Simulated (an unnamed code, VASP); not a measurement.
# LiBr in two plane-wave programs, part 2 of 2

Aim: how closely do two programs agree when they are given the same cell, functional and k mesh?  The cell comes out of the VASP series on this material, whose earlier steps may have relaxed, scaled or displaced it; both programs get it as it stands.

VASP 6.6.1 and the unnamed code.

So far: Set-up; VASP: relaxation of cell and atoms, PBEsol; the unnamed code: relaxation of cell and atoms, PBEsol.

### 4. Differences

Known differences besides the PAW data sets themselves: both relaxations stop at a tolerance, which leaves soft axes loose, and VASP keeps its plane-wave basis; the cutoff is 420 eV in the unnamed code and 650 eV in VASP; the unnamed code makes its cores anew for this functional, VASP keeps those of its PBE data sets; VASP leaves aspherical gradient terms in its spheres out (LASPH is not set), the unnamed code keeps them; the unnamed code adds a Pulay correction to the stress that steers its cell, VASP none. Total energies have different zeros and are not compared.

The two programs side by side:

```
                                         quantity  unnamed  VASP  difference
                                      volume (Å³)   39.61  39.53     +0.21 %
edge a after relaxation, in the typed setting (Å)   3.826  3.824     +0.07 %
```

The walks stopped with 0.00 GPa left in the unnamed code and 0.01 GPa in VASP; each walk ends within a tolerance, so the volume difference is uncertain by about these residues over the bulk modulus, most in soft cells.

### 5. VASP: relaxation of cell and atoms, PBEsol with D3(BJ)

The relaxed volume is the usual yardstick between codes: its relative difference is about their pressure difference at one cell divided by the bulk modulus. The cell compared in this pair holds 37.22 Å³, against 39.53 Å³ for the pair before.

INCAR

```
SYSTEM = LiBr
PREC = Accurate
ENCUT = 650
EDIFF = 1E-06
NELM = 100
ISMEAR = 0
SIGMA = 0.03
LREAL = .FALSE.
ALGO = Normal
GGA = PS
IVDW = 12
NBANDS = 11
LORBIT = 11
LWAVE = .FALSE.
LCHARG = .FALSE.
KPAR = 4
IBRION = 2
NSW = 50
ISIF = 3
EDIFFG = -0.006
```

POSCAR

```
LiBr
1.0
    0.0000000000      2.6499458495      2.6499458495
    2.6499458495      0.0000000000      2.6499458495
    2.6499458495      2.6499458495      0.0000000000
Br Li
1 1
Direct
    0.5000000000      0.5000000000      0.5000000000
    0.0000000000      0.0000000000      0.0000000000
```

KPOINTS

```
Automatic mesh
0
Gamma
6 6 6
0 0 0
```

Potentials, in the order of the species: Br and Li_sv (PBE family, release 64).

Command:

```sh
$ mpirun -np 4 vasp_std
```

Numbers of over 12 decimals in the logs are rounded to 6 here.

The log of the run:

```text
[banner, memory and clock lines left out]
running    4 mpi-ranks, on    1 nodes
[...]
[... a notice as in an earlier step ...]

 LDA part: xc-table for (Slater+PW92), standard interpolation
 POSCAR, INCAR and KPOINTS ok, starting setup
[...]
entering main loop
       N       E                     dE             d eps       ncg     rms          rms(c)
DAV:   1     0.471875813218E+02    0.47188E+02   -0.43048E+03   352   0.950E+02
DAV:   2    -0.399870017106E+01   -0.51186E+02   -0.48432E+02   432   0.155E+02
DAV:   3    -0.686345271366E+01   -0.28648E+01   -0.28573E+01   452   0.392E+01
DAV:   4    -0.694936650721E+01   -0.85914E-01   -0.85872E-01   519   0.636E+00
[...]
DAV:  10    -0.692089209185E+01   -0.62287E-05   -0.12023E-05   413   0.272E-02    0.477E-03
DAV:  11    -0.692089354222E+01   -0.14504E-05   -0.14351E-06   327   0.814E-03    0.362E-03
DAV:  12    -0.692089341337E+01    0.12885E-06   -0.13431E-07   248   0.281E-03
   1 F= -.73761797E+01 E0= -.73761797E+01  d E =-.737618E+01
[...]
reached required accuracy - stopping structural energy minimisation
```

Hardware: 4 MPI ranks of Intel Xeon 6975P-C (Granite Rapids), shared host.

Parts of OUTCAR (step 5):

```text
 Edisp (eV)   -0.45529

  Total       0.00511     0.00511     0.00511     0.00000     0.00000     0.00000
  in kB       0.22012     0.22012     0.22012     0.00000     0.00000     0.00000
  external pressure =        0.22 kB  Pullay stress =        0.00 kB

 POSITION                                       TOTAL-FORCE (eV/Angst)
 -----------------------------------------------------------------------------------
      2.64995      2.64995      2.64995        -0.000000      0.000000     -0.000000
      0.00000      0.00000      0.00000         0.000000     -0.000000      0.000000
 -----------------------------------------------------------------------------------
    total drift:                                0.000000     -0.000000      0.000000

  FREE ENERGIE OF THE ION-ELECTRON SYSTEM (eV)
  ---------------------------------------------------
  free  energy   TOTEN  =        -7.3761797169 eV

  energy  without entropy=       -7.3761797169  energy(sigma->0) =       -7.37617972

[... 2 parts as in an earlier step ...]

[... 2 further parts left out ...]
[key lines of the parts left out:]
E-fermi :   1.3393
```

### 6. The unnamed code: relaxation of cell and atoms, PBEsol with D3(BJ)

The same cell, functional, mesh and smearing now go to the unnamed code, which takes its cutoff from its data sets.

The cell comes out of the VASP series on this material, whose earlier steps may have relaxed, scaled or displaced it; both programs get it as it stands.

input.yaml

```yaml
crystal:
  lattice:
    - [0.0, 2.6499458495, 2.6499458495]
    - [2.6499458495, 0.0, 2.6499458495]
    - [2.6499458495, 2.6499458495, 0.0]
  atoms:
    - { symbol: Br, position: [0.5, 0.5, 0.5] }
    - { symbol: Li, position: [0.0, 0.0, 0.0] }
hamiltonian:
  xc: pbesol
  pseudopotentials: { kind: paw }
  dispersion: d3bj
kpoints:
  mp_grid: { grid: [6, 6, 6] }
scf:
  occupations: { method: gaussian, width: 0.03 }
relax:
  f_tol: 0.01
  max_steps: 60
  cell: { stress_tol: 0.05 }
output:
  forces: true
  stress: true
```

Command:

```sh
$ dft run input.yaml --threads 4 --pin off --max-ram 9216MiB --backend cpu --events-out ev --progress --plain --runs-dir out
```

The log of the run:

```text
[...]
Crystal: 2 atoms, lattice volume = 37.217 Å³
Basis set: ecut = 420 eV, 725 PW (Γ), exchange–correlation on 54×54×54 points (8 copies of the dense FFT grid, shifted against one another)
Bands: 9, of which v1, the nominal top of the filled ones, is band 5 counted from 1 (4 counted from 0)
Symmetry: 48 space group operations
[...]
k-points: 16 of 216
[...]
0.005426      -0.000000      -0.000000
       -0.000000       0.005426      -0.000000
       -0.000000      -0.000000       0.005426
  P = ⅓ Tr σ = 0.0054 GPa (0.054 kbar)
--- Relaxed structure (2 steps of the walk, 2 accepted, 1 SCFs on fresh bases) ---
[...]
cell:  # Å, volume = 37.2981 Å³
    - [0, 2.651870, 2.651870]
    - [2.651870, 0, 2.651870]
    - [2.651870, 2.651870, 0]
  atoms:
    - { symbol: Br, position: [0.5, 0.5, 0.5] }
    - { symbol: Li, position: [0, 0, 0] }
[key lines of the parts left out:]
SCF converged after 4 iterations
Free energy (F): -2943.027587 eV
Fermi energy:    5.617526 eV
```

It took 0.61 s on 4 threads of AMD EPYC 7B13 (Zen 3), shared host; peak memory 0.35 GiB; 1.5 s of CPU time.

### 7. Comparison

Compared:

```csv
quantity,unnamed code,VASP,difference
volume (Å³),37.30,37.22,+0.22 %
"edge a after relaxation, in the typed setting (Å)",3.750,3.748,+0.07 %
```

The walks stopped with 0.01 GPa left in the unnamed code and 0.02 GPa in VASP; each walk ends within a tolerance, so the volume difference is uncertain by about these residues over the bulk modulus, most in soft cells.

### 8. What came out

```json
{
  "difference in volume (relaxation of cell and atoms, PBEsol)": "0.21 %",
  "difference in volume (relaxation of cell and atoms, PBEsol with D3(BJ))": "0.22 %"
}
```

**Reading.** The difference in volume is 0.22 % (relaxation of cell and atoms, PBEsol with D3(BJ)), within the 1.2 % picked in this series as the mark of a large difference, as far as the stopping tolerances let one tell. Differences of this kind measure data sets and numerical settings, not the functional's error against experiment.

[Lines on the potential files, build, host, timing and source positions are cut from VASP's logs without a mark.]

[Logs are printed without paths, hosts, clocks, repeated set-up lines and the standing remarks that a program may print on its own settings, such as how far it seeks lower states.]

[Hosts, paths, dates, database ids (printed as entryN), source tags and the programs' standing remarks are cut or masked in the printed files.]
